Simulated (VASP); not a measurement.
# HfSi under strain

Aim: follow the pressure of HfSi through compression, expansion and shear. All runs use PBEsol. Left out of this account: 1 further run (self-consistent run: a reference on another mesh). The start is a cell from a database of measured crystal structures.

Calculated with VASP 6.6.1; PBEsol; plane waves and PAW (Hf_pv, Si).

## Step 1: The starting structure

The structure is orthorhombic, space group Pnma (No. 62). Conventional cell: a = 6.889 Å, b = 3.772 Å, c = 5.223 Å, α = 90.00°, β = 90.00°, γ = 90.00°. Nearest to Hf lie 7 Si at 2.71 to 2.82 Å. Si has 2 Si at 2.39 Å and 7 Hf at 2.71 to 2.82 Å nearest. Farther neighbours are not listed.

Coordinates:

```cif
data_structure
_symmetry_space_group_name_H-M 'P 1'
_symmetry_Int_Tables_number 1
_cell_length_a 6.8890
_cell_length_b 3.7720
_cell_length_c 5.2230
_cell_angle_alpha 90.000
_cell_angle_beta 90.000
_cell_angle_gamma 90.000
_cell_volume 135.72
loop_
_atom_site_label
_atom_site_type_symbol
_atom_site_fract_x
_atom_site_fract_y
_atom_site_fract_z
_atom_site_occupancy
Hf1 Hf 0.17800 0.25000 0.12400 1
Hf2 Hf 0.32200 0.75000 0.62400 1
Hf3 Hf 0.67800 0.25000 0.37600 1
Hf4 Hf 0.82200 0.75000 0.87600 1
Si5 Si 0.04000 0.25000 0.63000 1
Si6 Si 0.46000 0.75000 0.13000 1
Si7 Si 0.54000 0.25000 0.87000 1
Si8 Si 0.96000 0.75000 0.37000 1
```

## Step 2: Bands, cell as listed

Levels along the symmetry lines show where the bands peak and cross; KPOINTS_OPT computes them in the converged potential. PBEsol restores the gradient expansion of exchange and is tuned for the cells of solids.

File INCAR:

```
SYSTEM = HfSi
PREC = Accurate
ENCUT = 400
EDIFF = 1E-06
NELM = 100
ISMEAR = -1
SIGMA = 0.05
LREAL = .FALSE.
ALGO = Normal
GGA = PS
NBANDS = 48
LASPH = .TRUE.
LORBIT = 11
LWAVE = .FALSE.
LCHARG = .FALSE.
KPAR = 8
```

File POSCAR:

```
HfSi
1.0
    6.8890000000      0.0000000000      0.0000000000
    0.0000000000      3.7720000000      0.0000000000
    0.0000000000      0.0000000000      5.2230000000
Hf Si
4 4
Direct
    0.1780000000      0.2500000000      0.1240000000
    0.3220000000      0.7500000000      0.6240000000
    0.6780000000      0.2500000000      0.3760000000
    0.8220000000      0.7500000000      0.8760000000
    0.0400000000      0.2500000000      0.6300000000
    0.4600000000      0.7500000000      0.1300000000
    0.5400000000      0.2500000000      0.8700000000
    0.9600000000      0.7500000000      0.3700000000
```

File KPOINTS:

```
Automatic mesh
0
Gamma
5 8 6
0 0 0
```

File KPOINTS_OPT:

```
Line mode
12
Line-mode
Reciprocal
  0.00000000   0.00000000   0.00000000 GAMMA
  0.00000000   0.50000000   0.00000000 X

  0.00000000   0.50000000   0.00000000 X
  0.00000000   0.50000000   0.50000000 S

  0.00000000   0.50000000   0.50000000 S
  0.00000000   0.00000000   0.50000000 Y

  0.00000000   0.00000000   0.50000000 Y
  0.00000000   0.00000000   0.00000000 GAMMA

  0.00000000   0.00000000   0.00000000 GAMMA
  0.50000000   0.00000000   0.00000000 Z

  0.50000000   0.00000000   0.00000000 Z
  0.50000000   0.50000000   0.00000000 U

  0.50000000   0.50000000   0.00000000 U
  0.50000000   0.50000000   0.50000000 R

  0.50000000   0.50000000   0.50000000 R
  0.50000000   0.00000000   0.50000000 T

  0.50000000   0.00000000   0.50000000 T
  0.50000000   0.00000000   0.00000000 Z

  0.00000000   0.00000000   0.50000000 Y
  0.50000000   0.00000000   0.50000000 T

  0.50000000   0.50000000   0.00000000 U
  0.00000000   0.50000000   0.00000000 X

  0.00000000   0.50000000   0.50000000 S
  0.50000000   0.50000000   0.50000000 R
```

Potentials, in the order of the species: Hf_pv and Si (PBE family, release 64).

On the command line:

```sh
$ mpirun -np 8 vasp_std
```

The log of the run:

```text
[banner, memory and clock lines left out]
running    8 mpi-ranks, on    1 nodes
 distrk:  each k-point on    1 cores,    8 groups
 distr:  one band on    1 cores,    1 groups

 POSCAR found type information on POSCAR HfSi
 POSCAR found :  2 types and       8 ions
|                                                                             |
|           W    W    AA    RRRRR   N    N  II  N    N   GGGG   !!!           |
|           W    W   A  A   R    R  NN   N  II  NN   N  G    G  !!!           |
|           W    W  A    A  R    R  N N  N  II  N N  N  G       !!!           |
|           W WW W  AAAAAA  RRRRR   N  N N  II  N  N N  G  GGG   !            |
|           WW  WW  A    A  R   R   N   NN  II  N   NN  G    G                |
|           W    W  A    A  R    R  N    N  II  N    N   GGGG   !!!           |
|                                                                             |
|     For optimal performance we recommend to set                             |
|       NCORE = 2 up to number-of-cores-per-socket                            |
|     NCORE specifies how many cores store one orbital (NPAR=cpu/NCORE).      |
|     This setting can greatly improve the performance of VASP for DFT.       |
|     The default, NCORE=1 might be grossly inefficient on modern             |
|     multi-core architectures or massively parallel machines. Do your        |
|     Unfortunately you need to use the default for GW and RPA                |
|     calculations (for HF NCORE is supported but not extensively tested      |
|     yet).                                                                   |
|                                                                             |

|                                                                             |
|               ----> ADVICE to this user running VASP <----                  |
|                                                                             |
|     You enforced a specific xc type in the INCAR file but a different       |
|     [... a line on the potential file left out ...]
|     I HOPE YOU KNOW WHAT YOU ARE DOING!                                     |
|                                                                             |

 LDA part: xc-table for (Slater+PW92), standard interpolation
 POSCAR, INCAR and KPOINTS ok, starting setup
 FFT: planning ... GRIDC
 FFT: planning ... GRID_SOFT
 FFT: planning ... GRID
 WAVECAR not read
 entering main loop
       N       E                     dE             d eps       ncg     rms          rms(c)
DAV:   1     0.180869679331E+03    0.18087E+03   -0.23717E+04  5792   0.889E+02
DAV:   2    -0.638002736554E+02   -0.24467E+03   -0.23160E+03  6792   0.247E+02
DAV:   3    -0.752077482808E+02   -0.11407E+02   -0.11246E+02  7416   0.390E+01
DAV:   4    -0.753458032636E+02   -0.13805E+00   -0.13779E+00  7136   0.494E+00
DAV:   5    -0.753474732126E+02   -0.16699E-02   -0.16697E-02  7024   0.516E-01    0.916E+01
DAV:   6    -0.724069446388E+02    0.29405E+01   -0.57165E+00  6824   0.747E+00    0.571E+01
DAV:   7    -0.722159127219E+02    0.19103E+00   -0.31618E+00  7184   0.603E+00    0.757E+00
DAV:   8    -0.720896324086E+02    0.12628E+00   -0.44105E-01  6504   0.224E+00    0.163E+00
DAV:   9    -0.720887275246E+02    0.90488E-03   -0.48349E-02  7200   0.789E-01    0.435E-01
DAV:  10    -0.720885520677E+02    0.17546E-03   -0.11485E-03  6824   0.120E-01    0.132E-01
DAV:  11    -0.720885495363E+02    0.25314E-05   -0.80863E-05  7256   0.310E-02    0.421E-02
DAV:  12    -0.720885489140E+02    0.62235E-06   -0.50535E-06  6384   0.742E-03
   1 F= -.72088549E+02 E0= -.72080167E+02  d E =-.167641E-01
 Start KPOINTS_OPT (optional k-point list driver)
k-point batch [1-60\144]
       N       E                     dE             ncg
DAV:   1    -0.117818545536E+05   -0.59727E+05     5856
DAV:   2    -0.264676289738E+05   -0.14686E+05     6816
DAV:   3    -0.271730762267E+05   -0.70545E+03     7456
DAV:   4    -0.271829030273E+05   -0.98268E+01     7160
DAV:   5    -0.271830450406E+05   -0.14201E+00     7200
DAV:   6    -0.271830480681E+05   -0.30276E-02     7296
DAV:   7    -0.271830481383E+05   -0.70133E-04     7240
DAV:   8    -0.271830481403E+05   -0.20090E-05     5496
DAV:   9    -0.271830481404E+05   -0.13051E-06     4720
[...]
k-point batch [121-144\144]
       N       E                     dE             ncg
DAV:   1     0.302824019904E+05   -0.42014E+05     2352
DAV:   2     0.241563126479E+05   -0.61261E+04     2792
DAV:   3     0.238695152739E+05   -0.28680E+03     3040
DAV:   4     0.238660676686E+05   -0.34476E+01     2928
DAV:   5     0.238660261213E+05   -0.41547E-01     2808
DAV:   6     0.238660253980E+05   -0.72334E-03     2976
DAV:   7     0.238660253832E+05   -0.14815E-04     2816
DAV:   8     0.238660253828E+05   -0.32639E-06     2320
```

The job ended after 55 s (8 MPI ranks of Intel Xeon Platinum 8488C (Sapphire Rapids), shared host; peak memory 3.7 GiB).

The logs omit lines about the potential files and the build; timing stands in the text.

OUTCAR, selected parts (step 2):

```text
ion  position               nearest neighbor table
   1  0.178  0.250  0.124-   6 2.71   6 2.71   8 2.73   8 2.73   5 2.75   5 2.81   7 2.82   4 3.35
                             4 3.35   2 3.37   2 3.37   2 3.37   2 3.37   3 3.69   3 3.69
   2  0.322  0.750  0.624-   5 2.71   5 2.71   7 2.73   7 2.73   6 2.75   6 2.81   8 2.82   3 3.35
                             3 3.35   1 3.37   1 3.37   1 3.37   1 3.37   4 3.69   4 3.69
   3  0.678  0.250  0.376-   8 2.71   8 2.71   6 2.73   6 2.73   7 2.75   7 2.81   5 2.82   2 3.35
                             2 3.35   4 3.37   4 3.37   4 3.37   4 3.37   1 3.69   1 3.69
   4  0.822  0.750  0.876-   7 2.71   7 2.71   5 2.73   5 2.73   8 2.75   8 2.81   6 2.82   1 3.35
                             1 3.35   3 3.37   3 3.37   3 3.37   3 3.37   2 3.69   2 3.69
   5  0.040  0.250  0.630-   8 2.39   8 2.39   2 2.71   2 2.71   4 2.73   4 2.73   1 2.75   1 2.81
                             3 2.82
   6  0.460  0.750  0.130-   7 2.39   7 2.39   1 2.71   1 2.71   3 2.73   3 2.73   2 2.75   2 2.81
                             4 2.82
   7  0.540  0.250  0.870-   6 2.39   6 2.39   4 2.71   4 2.71   2 2.73   2 2.73   3 2.75   3 2.81
                             1 2.82
   8  0.960  0.750  0.370-   5 2.39   5 2.39   3 2.71   3 2.71   1 2.73   1 2.73   4 2.75   4 2.81
                             2 2.82

  LATTYP: Found a simple orthorhombic cell.
 ALAT       =     3.7720000000
 B/A-ratio  =     1.3846765642
 C/A-ratio  =     1.8263520679

 Subroutine GETGRP returns: Found  8 space group operations
 (whereof  2 operations were pure point group operations)

The static configuration has the point symmetry S_2 .
 The point group associated with its full space group is D_2h.

 Found     60 irreducible k-points:

   k-points           NKPTS =     60   k-points in BZ     NKDIM =     60   number of bands    NBANDS=     48

   dimension x,y,z NGX =    48 NGY =   28 NGZ =   36
   dimension x,y,z NGXF=    96 NGYF=   56 NGZF=   72

   ENCUT  =  400.0 eV  29.40 Ry    5.42 a.u.  11.23  6.15  8.52*2*pi/ulx,y,z

   NELECT =      56.0000    total number of electrons

 k-points in reciprocal lattice and weights: Automatic mesh
   0.00000000  0.00000000  0.00000000       0.004
   0.20000000  0.00000000  0.00000000       0.008
   0.40000000  0.00000000  0.00000000       0.008
   0.00000000  0.12500000  0.00000000       0.008
   0.20000000  0.12500000  0.00000000       0.017
   0.40000000  0.12500000  0.00000000       0.017
   0.00000000  0.25000000  0.00000000       0.008
   0.20000000  0.25000000  0.00000000       0.017
   0.40000000  0.25000000  0.00000000       0.017
[...]
0.20000000  0.50000000  0.50000000       0.008
   0.40000000  0.50000000  0.50000000       0.008

 average (electrostatic) potential at core
       1 -34.4480       2 -34.4480       3 -34.4480       4 -34.4480       5 -81.5854
       6 -81.5854       7 -81.5854       8 -81.5854

 E-fermi :   7.4179

 k-point     1 :       0.0000    0.0000    0.0000
  band No.  band energies     occupation
    ...
     24       5.0374      2.00000
     25       6.6361      2.00000
     26       7.0743      1.99793
     27       7.1062      1.99609
     28       7.2003      1.97459
     29       7.6533      0.01790
     30       8.1331      0.00000
     31       8.3469      0.00000
     32       8.4722      0.00000
     33       8.8210      0.00000
    ...

 k-point     2 :       0.2000    0.0000    0.0000
  band No.  band energies     occupation
    ...
     24       4.9275      2.00000
     25       6.6923      2.00000
     26       6.7328      2.00000
     27       6.7775      1.99999
     28       7.4529      0.66425
     29       7.7222      0.00454
     30       7.7726      0.00166
     31       8.2245      0.00000
     32       8.5361      0.00000
     33       9.0941      0.00000
    ...

 k-point     3 :       0.4000    0.0000    0.0000
  band No.  band energies     occupation
    ...
     25       6.5029      2.00000
     26       6.6177      2.00000
     27       6.7502      2.00000
     28       6.9880      1.99963
     29       7.4237      0.94221
     30       7.8148      0.00071
     31       8.2674      0.00000
     32       8.4101      0.00000
     33       9.7636      0.00000
     34       9.8251      0.00000
    ...

  Total       -2.7081041     -1.4004486     -2.3918625      0.0000000      0.0000000      0.0000000
  in kB      -31.9689255    -16.5321700    -28.2357225      0.0000000      0.0000000      0.0000000
  external PRESSURE =     -25.5789393 kB  Pullay stress =       0.0000000 kB

  energy-cutoff  :      400.00
  volume of cell :      135.72
      direct lattice vectors                 reciprocal lattice vectors
     6.889000000  0.000000000  0.000000000     0.145158949  0.000000000  0.000000000
     0.000000000  3.772000000  0.000000000     0.000000000  0.265111347  0.000000000
     0.000000000  0.000000000  5.223000000     0.000000000  0.000000000  0.191460846

 POSITION                                       TOTAL-FORCE (eV/Angst)
 -----------------------------------------------------------------------------------
      1.22624      0.94300      0.64765        -0.298061     -0.000000     -0.025732
      2.21826      2.82900      3.25915         0.298061      0.000000     -0.025732
      4.67074      0.94300      1.96385        -0.298061      0.000000      0.025732
      5.66276      2.82900      4.57535         0.298061      0.000000      0.025732
      0.27556      0.94300      3.29049         0.224257     -0.000000      0.807874
      3.16894      2.82900      0.67899        -0.224257     -0.000000      0.807874
      3.72006      0.94300      4.54401         0.224257      0.000000     -0.807874
      6.61344      2.82900      1.93251        -0.224257      0.000000     -0.807874
 -----------------------------------------------------------------------------------
    total drift:                               -0.000000      0.000000     -0.000000

  FREE ENERGIE OF THE ION-ELECTRON SYSTEM (eV)
  ---------------------------------------------------
  free  energy   TOTEN  =       -72.0885489140 eV

  energy  without entropy=      -72.0717848444  energy(sigma->0) =      -72.08016688

 total charge
# of ion       s       p       d       tot
------------------------------------------
    1        0.287   6.427   1.717   8.432
    2        0.287   6.427   1.717   8.432
    3        0.287   6.427   1.717   8.432
    4        0.287   6.427   1.717   8.432
    5        0.742   0.978   0.000   1.720
    6        0.742   0.978   0.000   1.720
    7        0.742   0.978   0.000   1.720
    8        0.742   0.978   0.000   1.720
--------------------------------------------------
tot          4.117  29.621   6.869  40.607

[... 3 further parts left out ...]
```

Spin-orbit coupling is off here; with elements this heavy it splits and shifts levels by tenths of an eV or more. Harder data sets than Hf_pv exist (the GW ones), and pressures, volumes and forces can shift noticeably with them. The PAW data sets were made with PBE, which is usual practice but a small mismatch for other functionals. At this level the cell is under a tension of 2.6 GPa, so at these settings it is away from equilibrium.

Numbers from this step:

```
SCF cycles              : 12
electrons               : 56
bands                   : 48
irreducible k-points    : 60
symmetry operations     : 8
free energy (TOTEN)     : -72.0885 eV
energy at zero smearing : -72.0802 eV
Fermi energy            : 7.418 eV
pressure                : -2.558 GPa
metallic                : yes
```

The electronic bands at the labelled points (eV, zero at the Fermi level; # counts the bands kept):

```csv
point,#13,#14,#15,#16,#17,#18,#19,#20
Γ,-0.78,-0.34,-0.31,-0.22,0.24,0.72,0.93,1.05
0.45 of the way,-1.32,-1.30,-0.98,-0.94,0.57,1.58,1.77,1.88
X,-1.98,-1.98,-1.59,-1.59,1.98,1.98,2.60,2.60
0.45 of the way,-1.49,-1.49,-1.22,-1.22,1.11,1.11,2.06,2.06
S,-0.77,-0.77,-0.51,-0.51,0.01,0.01,0.86,0.86
0.45 of the way,-1.58,-1.58,-0.04,-0.04,0.61,0.61,1.45,1.45
Y,-1.31,-1.31,-0.09,-0.09,0.83,0.83,0.88,0.88
0.55 of the way,-0.79,-0.32,-0.20,-0.17,-0.17,0.50,0.60,1.42
Γ,-0.78,-0.34,-0.31,-0.22,0.24,0.72,0.93,1.05
0.55 of the way,-0.87,-0.76,-0.60,-0.11,0.14,0.61,0.72,0.93
Z,-0.75,-0.75,-0.72,-0.72,0.11,0.11,1.03,1.03
0.55 of the way,-1.81,-1.81,-1.07,-1.07,1.41,1.41,2.27,2.27
U,-1.86,-1.86,-1.86,-1.86,2.89,2.89,2.89,2.89
0.45 of the way,-1.74,-1.74,-1.74,-1.74,2.41,2.41,2.41,2.41
R,-1.62,-1.62,-1.62,-1.62,1.92,1.92,1.92,1.92
0.45 of the way,-1.65,-1.65,-0.82,-0.82,1.09,1.09,1.11,1.11
T,-1.34,-1.34,-0.61,-0.61,0.51,0.51,1.26,1.26
0.45 of the way,-1.10,-1.10,-0.56,-0.56,0.60,0.60,0.81,0.81
Z,-0.75,-0.75,-0.72,-0.72,0.11,0.11,1.03,1.03
jump to Y,-1.31,-1.31,-0.09,-0.09,0.83,0.83,0.88,0.88
0.55 of the way,-1.38,-1.38,-0.42,-0.42,0.58,0.58,1.13,1.13
T,-1.34,-1.34,-0.61,-0.61,0.51,0.51,1.26,1.26
jump to U,-1.86,-1.86,-1.86,-1.86,2.89,2.89,2.89,2.89
0.55 of the way,-1.93,-1.93,-1.70,-1.70,2.31,2.31,2.67,2.67
X,-1.98,-1.98,-1.59,-1.59,1.98,1.98,2.60,2.60
jump to S,-0.77,-0.77,-0.51,-0.51,0.01,0.01,0.86,0.86
```

Of the projections kept (Hf, Si), the largest for each band there; the rest of the weight can lie on other orbitals:

```csv
point,#13,#14,#15,#16,#17,#18,#19,#20
Γ,Hf 0.93,Hf 0.77,Hf 0.96,Hf 1.00,Hf 0.73,Hf 0.91,Hf 0.97,Hf 0.91
X,Hf 0.88,Hf 0.88,Hf 0.91,Hf 0.91,Hf 0.98,Hf 0.98,Hf 0.79,Hf 0.79
S,Hf 0.86,Hf 0.86,Hf 0.91,Hf 0.91,Hf 0.95,Hf 0.95,Hf 0.82,Hf 0.82
Y,Hf 0.75,Hf 0.75,Hf 0.83,Hf 0.83,Hf 0.67,Hf 0.67,Hf 0.96,Hf 0.96
Γ,Hf 0.93,Hf 0.77,Hf 0.96,Hf 1.00,Hf 0.73,Hf 0.91,Hf 0.97,Hf 0.91
Z,Hf 0.87,Hf 0.87,Hf 0.87,Hf 0.87,Hf 0.72,Hf 0.72,Hf 0.95,Hf 0.95
```

Force by atom:

```csv
atom,x (eV/Å),y (eV/Å),z (eV/Å),size
Hf1,-0.298,0.000,-0.026,0.299
Hf2,0.298,0.000,-0.026,0.299
Hf3,-0.298,0.000,0.026,0.299
Hf4,0.298,0.000,0.026,0.299
Si5,0.224,0.000,0.808,0.838
Si6,-0.224,0.000,0.808,0.838
Si7,0.224,0.000,-0.808,0.838
Si8,-0.224,0.000,-0.808,0.838
```

There is no gap at this level.

[end of part 1 of 4]

[Lines on the potential files, build, host, timing and source positions are cut from VASP's logs without a mark.]

[Logs are printed without paths, hosts, clocks, repeated set-up lines and the standing remarks that a program may print on its own settings, such as how far it seeks lower states.]

[Hosts, paths, dates, database ids (printed as entryN), source tags and the programs' standing remarks are cut or masked in the printed files.]

[A measured line is paired with the nearest computed mode of its activity, which favours agreement.]

[In band tables of VASP the shares of atoms and orbitals are scaled to a sum of 1 inside the atoms' spheres.]
